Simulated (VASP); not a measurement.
# BaZn (Pm-3m) in VASP: notebook

The runs below take BaZn through relaxation of cell and atoms, with r2SCAN.

Everything below comes from runs of VASP 6.6.1. Logs are shortened: lines on timing, memory, paths and dates and some standing lists are left out, and cuts for length are marked.

## (1) The cell of the first run

It takes space group Pm-3m (No. 221, cubic). The conventional cell has a = 4.079 Å, b = 4.079 Å, c = 4.079 Å, α = 90.00°, β = 90.00°, γ = 90.00°. Within 4.6 Å of Ba (site symmetry m-3m) lie 8 Zn at 3.53 Å and 6 Ba at 4.08 Å. Zn (site symmetry m-3m) has 8 Ba at 3.53 Å and 6 Zn at 4.08 Å within 4.6 Å.

## (2) Relaxation of cell and atoms, r2SCAN, target pressure 2 GPa, at which the enthalpy is minimised

POSCAR reads:

```
BaZn
1.0
    4.0785130000      0.0000000000      0.0000000000
    0.0000000000      4.0785130000      0.0000000000
    0.0000000000      0.0000000000      4.0785130000
Ba Zn
1 1
Direct
    0.0000000000      0.0000000000      0.0000000000
    0.5000000000      0.5000000000      0.5000000000
```

INCAR.step1 reads:

```
  PREC = Accurate
  ENCUT = 600
  ISMEAR = -1
  SIGMA = 0.1
  LREAL = False
  LASPH = True
  NELM = 80
  GGA = PE
  ALGO = Normal
  EDIFF = 1E-4
  LWAVE = True
  LCHARG = False
```

INCAR.step2 reads:

```
  PREC = Accurate
  ENCUT = 600
  EDIFF = 1E-7
  ISMEAR = -1
  SIGMA = 0.1
  LREAL = False
  LASPH = True
  NELM = 80
  ALGO = Normal
  ISIF = 3
  LWAVE = False
  LCHARG = False
  METAGGA = R2SCAN
  LMIXTAU = True
  IBRION = 2
  NSW = 80
  EDIFFG = -0.01
  PSTRESS = 20.0
  ISTART = 1
```

KPOINTS reads:

```
Automatic mesh
0
Gamma
  5 5 5
```

Potentials or basis: VASP PAW PBE potentials, release 64 (Ba_sv, Zn).

Launch:

```console
> cat potpaw_PBE.64/Ba_sv/POTCAR potpaw_PBE.64/Zn/POTCAR > POTCAR
> cp INCAR.step1 INCAR
> mpirun -np 1 vasp_std > vasp.out
> cp INCAR.step2 INCAR
> mpirun -np 1 vasp_std > vasp.out
```

OUTCAR:

```text
PREC = Accurate
   ENCUT = 600
   EDIFF = 1E-7
   ISMEAR = -1
   LREAL = False
   LASPH = True
   NELM = 80
   ISIF = 3
   METAGGA = R2SCAN
   IBRION = 2
   NSW = 80
   EDIFFG = -0.01
   PSTRESS = 20.0
   ISTART = 1

 ion  position               nearest neighbor table
   1  0.000  0.000  0.000-   2 3.53   2 3.53   2 3.53   2 3.53   2 3.53   2 3.53   2 3.53   2 3.53

   2  0.500  0.500  0.500-   1 3.53   1 3.53   1 3.53   1 3.53   1 3.53   1 3.53   1 3.53   1 3.53

  LATTYP: Found a simple cubic cell.
 ALAT       =     4.0785130000

  Lattice vectors:

 A1 = (   4.0785130000,   0.0000000000,   0.0000000000)
 A2 = (   0.0000000000,   4.0785130000,   0.0000000000)
 A3 = (   0.0000000000,   0.0000000000,   4.0785130000)

Analysis of symmetry for initial positions (statically):
=====================================================================
 Subroutine PRICEL returns:
 Original cell was already a primitive cell.

 Routine SETGRP: Setting up the symmetry group for a
 simple cubic supercell.

 Subroutine GETGRP returns: Found 48 space group operations
 (whereof 48 operations were pure point group operations)
 out of a pool of 48 trial point group operations.

The static configuration has the point symmetry O_h .

Analysis of symmetry for dynamics (positions and initial velocities):
=====================================================================
 Subroutine PRICEL returns:
 Original cell was already a primitive cell.

 Routine SETGRP: Setting up the symmetry group for a
 simple cubic supercell.

 Subroutine GETGRP returns: Found 48 space group operations
 (whereof 48 operations were pure point group operations)
 out of a pool of 48 trial point group operations.

The dynamic configuration has the point symmetry O_h .

 Subroutine INISYM returns: Found 48 space group operations
 (whereof 48 operations are pure point group operations),
 and found     1 'primitive' translations

----------------------------------------------------------------------------------------

                                     Primitive cell

  volume of cell :      67.8431

  direct lattice vectors                    reciprocal lattice vectors
     4.078513000  0.000000000  0.000000000     0.245187400  0.000000000  0.000000000
     0.000000000  4.078513000  0.000000000     0.000000000  0.245187400  0.000000000
     0.000000000  0.000000000  4.078513000     0.000000000  0.000000000  0.245187400

  length of vectors
     4.078513000  4.078513000  4.078513000     0.245187400  0.245187400  0.245187400

  position of ions in fractional coordinates (direct lattice)
     0.000000000  0.000000000  0.000000000
     0.500000000  0.500000000  0.500000000

  ion indices of the primitive-cell ions
   primitive index   ion index
                 1           1
                 2           2

----------------------------------------------------------------------------------------

 KPOINTS: Automatic mesh

Automatic generation of k-mesh.
 Grid dimensions read from file:
 generate k-points for:    5    5    5

 Generating k-lattice:

  Cartesian coordinates                     Fractional coordinates (reciprocal lattice)
     0.049037480  0.000000000  0.000000000     0.200000000  0.000000000  0.000000000
     0.000000000  0.049037480  0.000000000     0.000000000  0.200000000  0.000000000
     0.000000000  0.000000000  0.049037480     0.000000000  0.000000000  0.200000000

  Length of vectors
     0.049037480  0.049037480  0.049037480

  Shift w.r.t. Gamma in fractional coordinates (k-lattice)
     0.000000000  0.000000000  0.000000000

 Subroutine IBZKPT returns following result:
 ===========================================

 Found     10 irreducible k-points:

 Following reciprocal coordinates:
            Coordinates               Weight
  0.000000  0.000000  0.000000      1.000000
  0.200000  0.000000  0.000000      6.000000
  0.400000  0.000000  0.000000      6.000000
  0.200000  0.200000  0.000000     12.000000
  0.400000  0.200000  0.000000     24.000000
  0.400000  0.400000  0.000000     12.000000
  0.200000  0.200000  0.200000      8.000000
  0.400000  0.200000  0.200000     24.000000
  0.400000  0.400000  0.200000     24.000000
  0.400000  0.400000  0.400000      8.000000
   k-points           NKPTS =     10   k-points in BZ     NKDIM =     10   number of bands    NBANDS=     15
   number of dos      NEDOS =    301   number of ions     NIONS =      2
   total plane-waves  NPLWV =  46656
   dimension x,y,z NGX =    36 NGY =   36 NGZ =   36
   dimension x,y,z NGXF=    72 NGYF=   72 NGZF=   72
   ions per type =               1   1
   NGX,Y,Z   is equivalent  to a cutoff of  14.67, 14.67, 14.67 a.u.
   NGXF,Y,Z  is equivalent  to a cutoff of  29.35, 29.35, 29.35 a.u.
 SYSTEM =  unknown system
   PREC   = accura    normal or accurate (medium, high low for compatibility)
   ISTART =      1    job   : 0-new  1-cont  2-samecut
   ICHARG =      0    charge: 1-file 2-atom 10-const
   ISPIN  =      1    spin polarized calculation?
   LNONCOLLINEAR =      F non collinear calculations
   LSORBIT =      F    spin-orbit coupling
   LASPH  =      T    aspherical Exc in radial PAW
   ENCUT  =  600.0 eV  44.10 Ry    6.64 a.u.   8.15  8.15  8.15*2*pi/ulx,y,z
   NELM   =     80;   NELMIN=  2; NELMDL=  0     # of ELM steps
   EDIFF  = 0.1E-06   stopping-criterion for ELM
   LREAL  =      F    real-space projection
   EDIFFG = -.1E-01   stopping-criterion for IOM
   NSW    =     80    number of steps for IOM
   IBRION =      2    ionic relax: 0-MD 1-quasi-New 2-CG
   NFREE  =      1    steps in history (QN), initial steepest desc. (CG)
   ISIF   =      3    stress and relaxation
   ISYM   =      2    0-nonsym 1-usesym 2-fastsym
   POTIM  = 0.5000    time-step for ionic-motion
   TEBEG  =    0.0;   TEEND  =   0.0 temperature during run
   PSTRESS=   20.0 pullay stress
   NELECT =      22.0000    total number of electrons
   NUPDOWN=      -1.0000    fix difference up-down
   EMIN   =  10.00;   EMAX   =-10.00  energy-range for DOS
   EFERMI =   0.00;   METHOD = LEGACY
   ISMEAR =    -1;   SIGMA  =   0.10  broadening in eV -4-tet -1-fermi 0-gaus
   EFERMI_NEDOS =   21; number of points for ismear=-14 and -15
   IALGO  =     38    algorithm
   IMIX   =      4    mixing-type and parameters
     AMIX     =   0.40;   BMIX     =  1.00
     AMIX_MAG =   1.60;   BMIX_MAG =  1.00
  volume/ion in A,a.u.               =      33.92       228.91
  Fermi-wavevector in a.u.,A,eV,Ry     =   1.124727  2.125426 17.211524  1.265011
  Thomas-Fermi vector in A             =   2.261401
   LORBIT       =      0    0 simple, 1 ext, 2 COOP (PROOUT), +10 PAW based schemes
   METAGGA = R2SCAN    functional components
   LHFCALC =     F    Hartree Fock is set to
   AEXX    =    0.0000 exact exchange contribution
   IVDW    =     0    specifies the selected vdW correction
   LEPSILON=     F    determine dielectric tensor
   LRPA    =     F    only Hartree local field effects (RPA)
 conjugate gradient relaxation of ions
 non-spin polarized calculation
  energy-cutoff  :      600.00
  volume of cell :       67.84
 maximum number of plane-waves:      2301
 NGX is ok and might be reduce to    36
   NGX = 17   NGY = 17   NGZ = 17

--------------------------------------- Ionic step        1  -------------------------------------------

 number of electron      21.9999983 magnetization

 Free energy of the ion-electron system (eV)
  ---------------------------------------------------
  ext. energy  EPLUGINS =         0.00000000
  ---------------------------------------------------
  free energy    TOTEN  =       -35.63994218 eV

  energy without entropy =      -35.59236277  energy(sigma->0) =      -35.61615248

------------------------ aborting loop because EDIFF is reached ----------------------------------------

  FORCE on cell =-STRESS in cart. coord.  units (eV):
  Direction    XX          YY          ZZ          XY          YZ          ZX
  --------------------------------------------------------------------------------------
  -------------------------------------------------------------------------------------
  Total        0.2191949      0.2191949      0.2191949      0.0000000     -0.0000000      0.0000000
  in kB        5.1764909      5.1764909      5.1764909      0.0000000     -0.0000000      0.0000000
  external PRESSURE =     -14.8235091 kB  Pullay stress =      20.0000000 kB

 VOLUME and BASIS-vectors are now :
 -----------------------------------------------------------------------------
  energy-cutoff  :      600.00
  volume of cell :       67.84
      direct lattice vectors                 reciprocal lattice vectors
     4.078513000  0.000000000  0.000000000     0.245187400  0.000000000  0.000000000
     0.000000000  4.078513000  0.000000000     0.000000000  0.245187400  0.000000000
     0.000000000  0.000000000  4.078513000     0.000000000  0.000000000  0.245187400
[... 46 lines left out ...]
  FREE ENERGIE OF THE ION-ELECTRON SYSTEM (eV)
  ---------------------------------------------------
  free  energy   TOTEN  =       -35.6186597724 eV

  energy  without entropy=      -35.5700838642  energy(sigma->0) =      -35.59437182

  enthalpy is  TOTEN    =       -34.8096617128 eV   P V=        0.8089980595

--------------------------------------- Ionic step        3  -------------------------------------------

 number of electron      22.0000013 magnetization

 Free energy of the ion-electron system (eV)
  ---------------------------------------------------
  ext. energy  EPLUGINS =         0.00000000
  ---------------------------------------------------
  free energy    TOTEN  =       -35.61414069 eV

  energy without entropy =      -35.56537294  energy(sigma->0) =      -35.58975682

 E-fermi :   2.4822     XC(G=0):  -9.6618

 val. band max:        2.4019188755   @ k =   0.4000   0.4000   0.0000
 cond. band min:       2.7414568827   @ k =   0.4000   0.2000   0.2000
 fundamental gap:      0.3395380071
 Fermi energy:         2.4821670184

 k-point     1 :       0.0000    0.0000    0.0000
  band No.  band energies     occupation
      1     -26.8452      2.00000
      2     -11.3806      2.00000
      3     -11.3806      2.00000
      4     -11.3806      2.00000
      5      -4.9543      2.00000
      6      -4.9543      2.00000
      7      -4.8684      2.00000
      8      -4.8684      2.00000
      9      -4.8684      2.00000
     10      -3.2986      2.00000
     11       3.1199      0.00339
     12       3.1199      0.00339
     13       6.6196      0.00000
     14       6.6196      0.00000
     15       6.6196      0.00000
[... 182 lines left out ...]
 POSITION                                       TOTAL-FORCE (eV/Angst)
 -----------------------------------------------------------------------------------
      0.00000      0.00000      0.00000        -0.000000      0.000000      0.000000
      2.00439      2.00439      2.00439         0.000000     -0.000000      0.000000
 -----------------------------------------------------------------------------------
    total drift:                                0.000000      0.000000      0.000000

  FREE ENERGIE OF THE ION-ELECTRON SYSTEM (eV)
  ---------------------------------------------------
  free  energy   TOTEN  =       -35.6141406914 eV

  energy  without entropy=      -35.5653729428  energy(sigma->0) =      -35.58975682

  enthalpy is  TOTEN    =       -34.8099522787 eV   P V=        0.8041884126

 reached required accuracy - stopping structural energy minimisation
```

It took 5.3 min on 1 thread of Intel Xeon 8259CL, shared host; peak memory 0.23 GiB.

Results:

```
Free energy                                                : -35.6141 eV
Relaxed volume                                             : 32.21 Å³/atom
Relaxed cell                                               : a = 4.009 Å, b = 4.009 Å, c = 4.009 Å, α = 90.00°, β = 90.00°, γ = 90.00°
Space group after relaxing (to 0.1 Å)                      : Pm-3m (No. 221)
Energy change on relaxing (the run minimises the enthalpy) : +12.9 meV/atom
Ionic steps                                                : 3
Pressure after relaxing                                    : 2.0 GPa
Band gap on the k mesh                                     : zero (bands 11 and 12 overlap by 1.84 eV)
```

The path:
| step | energy change (eV) | largest force (eV/Å) | pressure (GPa) | volume (Å³) |
| --- | --- | --- | --- | --- |
| 1 | 0.0000 | 0.0000 | 0.52 | 67.84 |
| 2 | 0.0213 | 0.0000 | 1.80 | 64.81 |
| 3 | 0.0258 | 0.0000 | 1.99 | 64.42 |

Final structure:
```cif
data_structure
_symmetry_space_group_name_H-M 'P 1'
_symmetry_Int_Tables_number 1
_cell_length_a 4.0088
_cell_length_b 4.0088
_cell_length_c 4.0088
_cell_angle_alpha 90.000
_cell_angle_beta 90.000
_cell_angle_gamma 90.000
_cell_volume 64.42
loop_
_atom_site_label
_atom_site_type_symbol
_atom_site_fract_x
_atom_site_fract_y
_atom_site_fract_z
_atom_site_occupancy
Ba1 Ba 0.00000 0.00000 0.00000 1
Zn1 Zn 0.50000 0.50000 0.50000 1
```

Levels at points of the mesh, in eV from the Fermi level:
| k point | band 7 | band 8 | band 9 | band 10 | band 11 | band 12 | band 13 | band 14 | band 15 |
| --- | --- | --- | --- | --- | --- | --- | --- | --- | --- |
| (0.00, 0.00, 0.00) | -7.35 | -7.35 | -7.35 | -5.78 | 0.64 | 0.64 | 4.14 | 4.14 | 4.14 |

Caveat: the cell is relaxed towards a set pressure, so the run minimises the enthalpy, not the energy; the PAW data sets were made with another functional, which shifts forces and pressure a little; spin-orbit coupling is left out, which moves the levels of the heavy elements.

## (3) Relaxation of cell and atoms, r2SCAN, target pressure 4 GPa, at which the enthalpy is minimised

POSCAR is that of step 2.

INCAR.step1 reads:

```
PREC     = Accurate       # precision mode
ENCUT    = 600            # plane-wave cutoff, eV
ISMEAR   = -1             # smearing method
SIGMA    = 0.1            # smearing width, eV
LREAL    = F              # projectors in reciprocal space
LASPH    = T              # aspherical terms in the spheres
NELM     = 100            # most SCF steps
GGA      = PE             # functional
ALGO     = Normal         # electronic algorithm
EDIFF    = 1E-4           # SCF threshold, eV
LWAVE    = T              # write WAVECAR
LCHARG   = F              # write CHGCAR
```

INCAR.step2 reads:

```
PREC     = Accurate       # precision mode
ENCUT    = 600            # plane-wave cutoff, eV
EDIFF    = 1E-7           # SCF threshold, eV
ISMEAR   = -1             # smearing method
SIGMA    = 0.1            # smearing width, eV
LREAL    = F              # projectors in reciprocal space
LASPH    = T              # aspherical terms in the spheres
NELM     = 100            # most SCF steps
ALGO     = Normal         # electronic algorithm
ISIF     = 3              # what is computed and relaxed
LWAVE    = F              # write WAVECAR
LCHARG   = F              # write CHGCAR
METAGGA  = R2SCAN         # meta-GGA
LMIXTAU  = T            
IBRION   = 2              # ionic algorithm
NSW      = 80             # ionic steps
EDIFFG   = -0.01          # ionic threshold
PSTRESS  = 40.0         
ISTART   = 1
```

KPOINTS is that of step 2.

Potentials or basis: VASP PAW PBE potentials, release 64 (Ba_sv, Zn).

Launch:

```console
> cat potpaw_PBE.64/Ba_sv/POTCAR potpaw_PBE.64/Zn/POTCAR > POTCAR
> cp INCAR.step1 INCAR
> mpirun -np 1 vasp_std > vasp.out
> cp INCAR.step2 INCAR
> mpirun -np 1 vasp_std > vasp.out
```

OUTCAR:

```text
PREC = Accurate
   ENCUT = 600
   EDIFF = 1E-7
   ISMEAR = -1
   LREAL = F
   LASPH = T
   NELM = 100
   ISIF = 3
   METAGGA = R2SCAN
   IBRION = 2
   NSW = 80
   EDIFFG = -0.01
   PSTRESS = 40.0
   ISTART = 1

 ion  position               nearest neighbor table
   1  0.000  0.000  0.000-   2 3.53   2 3.53   2 3.53   2 3.53   2 3.53   2 3.53   2 3.53   2 3.53

   2  0.500  0.500  0.500-   1 3.53   1 3.53   1 3.53   1 3.53   1 3.53   1 3.53   1 3.53   1 3.53

  LATTYP: Found a simple cubic cell.
 ALAT       =     4.0785130000

  Lattice vectors:

 A1 = (   4.0785130000,   0.0000000000,   0.0000000000)
 A2 = (   0.0000000000,   4.0785130000,   0.0000000000)
 A3 = (   0.0000000000,   0.0000000000,   4.0785130000)

[... 167 lines left out ...]
  -------------------------------------------------------------------------------------
  Total        0.2191949      0.2191949      0.2191949      0.0000000     -0.0000000      0.0000000
  in kB        5.1764909      5.1764909      5.1764909      0.0000000     -0.0000000      0.0000000
  external PRESSURE =     -34.8235091 kB  Pullay stress =      40.0000000 kB
[... 63 lines left out ...]
--------------------------------------- Ionic step        3  -------------------------------------------

 number of electron      22.0000001 magnetization

 Free energy of the ion-electron system (eV)
  ---------------------------------------------------
  ext. energy  EPLUGINS =         0.00000000
  ---------------------------------------------------
  free energy    TOTEN  =       -35.54627612 eV

  energy without entropy =      -35.49496459  energy(sigma->0) =      -35.52062035

 E-fermi :   2.7555     XC(G=0):  -9.9317

 val. band max:        2.7239863142   @ k =   0.4000   0.4000   0.0000
 cond. band min:       2.9626368747   @ k =   0.4000   0.2000   0.2000
 fundamental gap:      0.2386505605
 Fermi energy:         2.7554697571

 k-point     1 :       0.0000    0.0000    0.0000
  band No.  band energies     occupation
      1     -26.4865      2.00000
      2     -10.9840      2.00000
      3     -10.9840      2.00000
      4     -10.9840      2.00000
      5      -4.7527      2.00000
      6      -4.7527      2.00000
      7      -4.6503      2.00000
      8      -4.6503      2.00000
      9      -4.6503      2.00000
     10      -3.1451      2.00000
     11       3.3452      0.00548
     12       3.3452      0.00548
     13       7.1184      0.00000
     14       7.1184      0.00000
[... 194 lines left out ...]
  energy  without entropy=      -35.4949645926  energy(sigma->0) =      -35.52062035

  enthalpy is  TOTEN    =       -34.0304925885 eV   P V=        1.5157835273

 reached required accuracy - stopping structural energy minimisation
```

Wall time 5.3 min (1 thread of Intel Xeon 8259CL, shared host); peak memory 0.23 GiB.

What came out:

```yaml
Free_energy: -35.5463 eV
Relaxed_volume: 30.36 Å³/atom
Relaxed_cell: a = 3.930 Å, b = 3.930 Å, c = 3.930 Å, α = 90.00°, β = 90.00°, γ = 90.00°
Space_group_after_relaxing_to_0.1_Å: Pm-3m (No. 221)
Energy_change_on_relaxing_the_run_minimises_the_enthalpy: +46.8 meV/atom
Ionic_steps: 3
Pressure_after_relaxing: 4.0 GPa
Band_gap_on_the_k_mesh: zero (bands 11 and 12 overlap by 1.99 eV)
```

Step by step:
```
step  energy change (eV)  largest force (eV/Å)  pressure (GPa)  volume (Å³)
   1              0.0000                0.0000            0.52        67.84
   2              0.0901                0.0000            3.91        60.86
   3              0.0937                0.0000            3.99        60.71
```

Final structure:
```yaml
crystal:
  lattice:
    - [3.93033, 0.00000, 0.00000]
    - [0.00000, 3.93033, 0.00000]
    - [0.00000, 0.00000, 3.93033]
  atoms:
    - { symbol: Ba, position: [0.00000, 0.00000, 0.00000] }
    - { symbol: Zn, position: [0.50000, 0.50000, 0.50000] }
```

Caveat: the cell is relaxed towards a set pressure, so the run minimises the enthalpy, not the energy; the PAW data sets were made with another functional, which shifts forces and pressure a little; spin-orbit coupling is left out, which moves the levels of the heavy elements.
